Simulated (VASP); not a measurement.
# MoSeS in VASP: single point with PBEsol

Aim: the single point of MoSeS with PBEsol.

All numbers are computed with VASP 6.6.1; they aren't measurements. Logs are shortened: lines on timing, memory, paths and dates and some standing lists are left out, and cuts for length are marked.

## 1. The cell of the first run

The cell holds a slab with vacuum, 12 atoms: a = 3.203 Å, b = 3.203 Å, c = 35.086 Å, α = 90.00°, β = 90.00°, γ = 120.00°.

## 2. Single point, PBEsol

INCAR reads:

```
SYSTEM = MoSeS
PREC = Accurate
ENCUT = 500
EDIFF = 1E-6
ISMEAR = -1
SIGMA = 0.03
LREAL = .FALSE.
LASPH = .TRUE.
NELM = 120
ALGO = Normal
ISIF = 2
LWAVE = .FALSE.
LCHARG = .FALSE.
GGA = PS
NBANDS = 64
GGA_COMPAT = .FALSE.
```

KPOINTS reads:

```
Automatic mesh
0
G
  9 9 1
  0 0 0
```

POSCAR reads:

```
MoSeS
1.0
    3.2027341471      0.0000000000      0.0000000000
   -1.6013670736      2.7736491330      0.0000000000
    0.0000000000      0.0000000000     35.0855255045
Mo Se S
4 4 4
Direct
    0.3333333333      0.6666666667      0.7225818914
    0.3333333333      0.6666666667      0.0944232542
    0.6666666667      0.3333333333      0.9055767458
    0.6666666667      0.3333333333      0.2774181086
    0.3333333333      0.6666666667      0.9537262936
    0.6666666667      0.3333333333      0.0462737064
    0.6666666667      0.3333333333      0.1425504133
    0.3333333333      0.6666666667      0.8574495867
    0.3333333333      0.6666666667      0.3212286923
    0.6666666667      0.3333333333      0.6787713077
    0.6666666667      0.3333333333      0.7664588726
    0.3333333333      0.6666666667      0.2335411274
```

Potentials or basis: VASP PAW PBE potentials, release 64 (Mo_sv, Se, S).

Command:

```sh
cat potpaw_PBE.64/Mo_sv/POTCAR potpaw_PBE.64/Se/POTCAR potpaw_PBE.64/S/POTCAR > POTCAR
mpirun -np 1 vasp_std > vasp.out
```

OUTCAR:

```text
SYSTEM = MoSeS
   PREC = Accurate
   ENCUT = 500
   EDIFF = 1E-6
   ISMEAR = -1
   LREAL = .FALSE.
   LASPH = .TRUE.
   NELM = 120
   ISIF = 2
   GGA = PS

 ion  position               nearest neighbor table
   1  0.333  0.667  0.723-  10 2.40  10 2.40  10 2.40  11 2.41  11 2.41  11 2.41
   2  0.333  0.667  0.094-   7 2.50   7 2.50   7 2.50   6 2.50   6 2.50   6 2.50
   3  0.667  0.333  0.906-   8 2.50   8 2.50   8 2.50   5 2.50   5 2.50   5 2.50
   4  0.667  0.333  0.277-   9 2.40   9 2.40   9 2.40  12 2.41  12 2.41  12 2.41
   5  0.333  0.667  0.954-   3 2.50   3 2.50   3 2.50
   6  0.667  0.333  0.046-   2 2.50   2 2.50   2 2.50
   7  0.667  0.333  0.143-   2 2.50   2 2.50   2 2.50
   8  0.333  0.667  0.857-   3 2.50   3 2.50   3 2.50
   9  0.333  0.667  0.321-   4 2.40   4 2.40   4 2.40
  10  0.667  0.333  0.679-   1 2.40   1 2.40   1 2.40
  11  0.667  0.333  0.766-   1 2.41   1 2.41   1 2.41
  12  0.333  0.667  0.234-   4 2.41   4 2.41   4 2.41

  LATTYP: Found a hexagonal cell.
 ALAT       =     3.2027341471
 C/A-ratio  =    10.9548666524

  Lattice vectors:

 A1 = (   3.2027341471,   0.0000000000,   0.0000000000)
 A2 = (  -1.6013670736,   2.7736491330,   0.0000000000)
 A3 = (   0.0000000000,   0.0000000000,  35.0855255045)

Analysis of symmetry for initial positions (statically):
=====================================================================
 Subroutine PRICEL returns:
 Original cell was already a primitive cell.

 Routine SETGRP: Setting up the symmetry group for a
 hexagonal supercell.

 Subroutine GETGRP returns: Found 12 space group operations
 (whereof 12 operations were pure point group operations)
 out of a pool of 24 trial point group operations.

The static configuration has the point symmetry D_3d.

Analysis of symmetry for dynamics (positions and initial velocities):
=====================================================================
 Subroutine PRICEL returns:
 Original cell was already a primitive cell.

 Routine SETGRP: Setting up the symmetry group for a
 hexagonal supercell.

 Subroutine GETGRP returns: Found 12 space group operations
 (whereof 12 operations were pure point group operations)
 out of a pool of 24 trial point group operations.

The dynamic configuration has the point symmetry D_3d.

 Subroutine INISYM returns: Found 12 space group operations
 (whereof 12 operations are pure point group operations),
 and found     1 'primitive' translations

----------------------------------------------------------------------------------------

                                     Primitive cell

  volume of cell :     311.6739

  direct lattice vectors                    reciprocal lattice vectors
     3.202734147  0.000000000  0.000000000     0.312233221  0.180267934  0.000000000
    -1.601367074  2.773649133  0.000000000     0.000000000  0.360535869  0.000000000
     0.000000000  0.000000000 35.085525504     0.000000000  0.000000000  0.028501782

  length of vectors
     3.202734147  3.202734147 35.085525504     0.360535869  0.360535869  0.028501782

  position of ions in fractional coordinates (direct lattice)
     0.333333333  0.666666667  0.722581891
     0.333333333  0.666666667  0.094423254
     0.666666667  0.333333333  0.905576746
     0.666666667  0.333333333  0.277418109
     0.333333333  0.666666667  0.953726294
     0.666666667  0.333333333  0.046273706
     0.666666667  0.333333333  0.142550413
     0.333333333  0.666666667  0.857449587
     0.333333333  0.666666667  0.321228692
     0.666666667  0.333333333  0.678771308
     0.666666667  0.333333333  0.766458873
     0.333333333  0.666666667  0.233541127

  ion indices of the primitive-cell ions
   primitive index   ion index
                 1           1
                 2           2
                 3           3
                 4           4
                 5           5
                 6           6
                 7           7
                 8           8
                 9           9
                10          10
                11          11
                12          12

----------------------------------------------------------------------------------------

 KPOINTS: Automatic mesh

Automatic generation of k-mesh.
 Grid dimensions read from file:
 generate k-points for:    9    9    1

 Generating k-lattice:

  Cartesian coordinates                     Fractional coordinates (reciprocal lattice)
     0.034692580  0.020029770  0.000000000     0.111111111  0.000000000  0.000000000
     0.000000000  0.040059541  0.000000000     0.000000000  0.111111111  0.000000000
     0.000000000  0.000000000  0.028501782     0.000000000  0.000000000  1.000000000

  Length of vectors
     0.040059541  0.040059541  0.028501782

  Shift w.r.t. Gamma in fractional coordinates (k-lattice)
     0.000000000  0.000000000  0.000000000

 Subroutine IBZKPT returns following result:
 ===========================================

 Found     12 irreducible k-points:

 Following reciprocal coordinates:
            Coordinates               Weight
  0.000000  0.000000  0.000000      1.000000
  0.111111 -0.000000  0.000000      6.000000
  0.222222 -0.000000  0.000000      6.000000
  0.333333 -0.000000  0.000000      6.000000
  0.444444 -0.000000  0.000000      6.000000
  0.111111  0.111111  0.000000      6.000000
  0.222222  0.111111  0.000000     12.000000
  0.333333  0.111111  0.000000     12.000000
  0.444444  0.111111  0.000000      6.000000
  0.222222  0.222222  0.000000      6.000000
  0.333333  0.222222  0.000000     12.000000
  0.333333  0.333333  0.000000      2.000000
   k-points           NKPTS =     12   k-points in BZ     NKDIM =     12   number of bands    NBANDS=     64
   number of dos      NEDOS =    301   number of ions     NIONS =     12
   total plane-waves  NPLWV = 147456
   dimension x,y,z NGX =    24 NGY =   24 NGZ =  256
   dimension x,y,z NGXF=    48 NGYF=   48 NGZF=  512
   ions per type =               4   4   4
   NGX,Y,Z   is equivalent  to a cutoff of  12.46, 12.46, 12.13 a.u.
   NGXF,Y,Z  is equivalent  to a cutoff of  24.92, 24.92, 24.26 a.u.
 SYSTEM =  MoSeS
   PREC   = accura    normal or accurate (medium, high low for compatibility)
   ISTART =      0    job   : 0-new  1-cont  2-samecut
   ICHARG =      2    charge: 1-file 2-atom 10-const
   ISPIN  =      1    spin polarized calculation?
   LNONCOLLINEAR =      F non collinear calculations
   LSORBIT =      F    spin-orbit coupling
   LASPH  =      T    aspherical Exc in radial PAW
   ENCUT  =  500.0 eV  36.75 Ry    6.06 a.u.   5.84  5.84 63.97*2*pi/ulx,y,z
   NELM   =    120;   NELMIN=  2; NELMDL= -5     # of ELM steps
   EDIFF  = 0.1E-05   stopping-criterion for ELM
   LREAL  =      F    real-space projection
   EDIFFG = 0.1E-04   stopping-criterion for IOM
   NSW    =      0    number of steps for IOM
   IBRION =     -1    ionic relax: 0-MD 1-quasi-New 2-CG
   NFREE  =      0    steps in history (QN), initial steepest desc. (CG)
   ISIF   =      2    stress and relaxation
   ISYM   =      2    0-nonsym 1-usesym 2-fastsym
   POTIM  = 0.5000    time-step for ionic-motion
   TEBEG  =    0.0;   TEEND  =   0.0 temperature during run
   PSTRESS=    0.0 pullay stress
   NELECT =     104.0000    total number of electrons
   NUPDOWN=      -1.0000    fix difference up-down
   EMIN   =  10.00;   EMAX   =-10.00  energy-range for DOS
   EFERMI =   0.00;   METHOD = LEGACY
   ISMEAR =    -1;   SIGMA  =   0.03  broadening in eV -4-tet -1-fermi 0-gaus
   EFERMI_NEDOS =   21; number of points for ismear=-14 and -15
   IALGO  =     38    algorithm
   IMIX   =      4    mixing-type and parameters
     AMIX     =   0.40;   BMIX     =  1.00
     AMIX_MAG =   1.60;   BMIX_MAG =  1.00
  volume/ion in A,a.u.               =      25.97       175.27
  Fermi-wavevector in a.u.,A,eV,Ry     =   1.135497  2.145777 17.542704  1.289352
  Thomas-Fermi vector in A             =   2.272201
   LORBIT       =      0    0 simple, 1 ext, 2 COOP (PROOUT), +10 PAW based schemes
   GGA     = PS    functional components
   LHFCALC =     F    Hartree Fock is set to
   AEXX    =    0.0000 exact exchange contribution
   IVDW    =     0    specifies the selected vdW correction
   LEPSILON=     F    determine dielectric tensor
   LRPA    =     F    only Hartree local field effects (RPA)
 non-spin polarized calculation
  energy-cutoff  :      500.00
  volume of cell :      311.67
 maximum number of plane-waves:      7952
 NGX is ok and might be reduce to    24
   NGX = 11   NGY = 11   NGZ =127

 number of electron     104.0000002 magnetization

 Free energy of the ion-electron system (eV)
  ---------------------------------------------------
  ext. energy  EPLUGINS =         0.00000000
  ---------------------------------------------------
  free energy    TOTEN  =       -89.99956574 eV

  energy without entropy =      -89.99956571  energy(sigma->0) =      -89.99956573

 E-fermi :   3.8755     XC(G=0):  -8.2152

 val. band max:        3.4448748499   @ k =   0.0000   0.0000   0.0000
 cond. band min:       4.3176989489   @ k =   0.3333   0.3333   0.0000
 fundamental gap:      0.8728240990
 Fermi energy:         3.8755423458

 k-point     1 :       0.0000    0.0000    0.0000
  band No.  band energies     occupation
      1     -57.9857      2.00000
      2     -57.9857      2.00000
      3     -57.2367      2.00000
      4     -57.2367      2.00000
      5     -32.1549      2.00000
      6     -32.1549      2.00000
[... 56 lines left out ...]
     63       6.5812      0.00000
     64       6.5813      0.00000

 k-point     2 :       0.1111   -0.0000    0.0000
  band No.  band energies     occupation
      1     -57.9816      2.00000
      2     -57.9816      2.00000
      3     -57.2326      2.00000
      4     -57.2326      2.00000
      5     -32.1465      2.00000
      6     -32.1465      2.00000
[... 726 lines left out ...]
     63       6.6560      0.00000
     64       6.6560      0.00000

------------------------ aborting loop because EDIFF is reached ----------------------------------------

  FORCE on cell =-STRESS in cart. coord.  units (eV):
  Direction    XX          YY          ZZ          XY          YZ          ZX
  --------------------------------------------------------------------------------------
  -------------------------------------------------------------------------------------
  Total        0.2412106      0.2412106      0.3137510     -0.0000000      0.0000000      0.0000000
  in kB        1.2399569      1.2399569      1.6128549     -0.0000000      0.0000000      0.0000000
  external PRESSURE =       1.3642562 kB  Pullay stress =       0.0000000 kB

 VOLUME and BASIS-vectors are now :
 -----------------------------------------------------------------------------
  energy-cutoff  :      500.00
  volume of cell :      311.67
      direct lattice vectors                 reciprocal lattice vectors
     3.202734147  0.000000000  0.000000000     0.312233221  0.180267934  0.000000000
    -1.601367074  2.773649133  0.000000000     0.000000000  0.360535869  0.000000000
     0.000000000  0.000000000 35.085525504     0.000000000  0.000000000  0.028501782

 POSITION                                       TOTAL-FORCE (eV/Angst)
 -----------------------------------------------------------------------------------
     -0.00000      1.84910     25.35217        -0.000000     -0.000000     -0.000501
     -0.00000      1.84910      3.31289        -0.000000      0.000000     -0.000831
      1.60137      0.92455     31.77264         0.000000     -0.000000      0.000831
      1.60137      0.92455      9.73336        -0.000000      0.000000      0.000501
     -0.00000      1.84910     33.46199         0.000000      0.000000      0.049181
      1.60137      0.92455      1.62354        -0.000000     -0.000000     -0.049181
      1.60137      0.92455      5.00146         0.000000      0.000000      0.050605
     -0.00000      1.84910     30.08407         0.000000      0.000000     -0.050605
     -0.00000      1.84910     11.27048         0.000000     -0.000000      0.002008
      1.60137      0.92455     23.81505        -0.000000      0.000000     -0.002008
      1.60137      0.92455     26.89161         0.000000     -0.000000      0.001426
     -0.00000      1.84910      8.19391        -0.000000      0.000000     -0.001426
 -----------------------------------------------------------------------------------
    total drift:                                0.000000     -0.000000      0.000000

  FREE ENERGIE OF THE ION-ELECTRON SYSTEM (eV)
  ---------------------------------------------------
  free  energy   TOTEN  =       -89.9995657443 eV

  energy  without entropy=      -89.9995657073  energy(sigma->0) =      -89.99956573
```

Run time: 8.2 min. Hardware: 1 thread of Oxide Virtual Turin-like, shared host; peak memory 0.42 GiB.

Results:

```
Free energy            : -89.9996 eV
Largest force          : 0.051 eV/Å
Band gap on the k mesh : 0.87 eV (least direct gap 0.88 eV)
```

Forces on the atoms (eV/Å):
```
Mo   0.000  0.000 -0.001
Mo   0.000  0.000 -0.001
Mo   0.000  0.000  0.001
Mo   0.000  0.000  0.001
Se   0.000  0.000  0.049
Se   0.000  0.000 -0.049
Se   0.000  0.000  0.051
Se   0.000  0.000 -0.051
S    0.000  0.000  0.002
S    0.000  0.000 -0.002
S    0.000  0.000  0.001
S    0.000  0.000 -0.001
```

Caveat: there is no dipole correction, which matters where the two faces differ; the PAW data sets were made with another functional, which shifts forces and pressure a little.
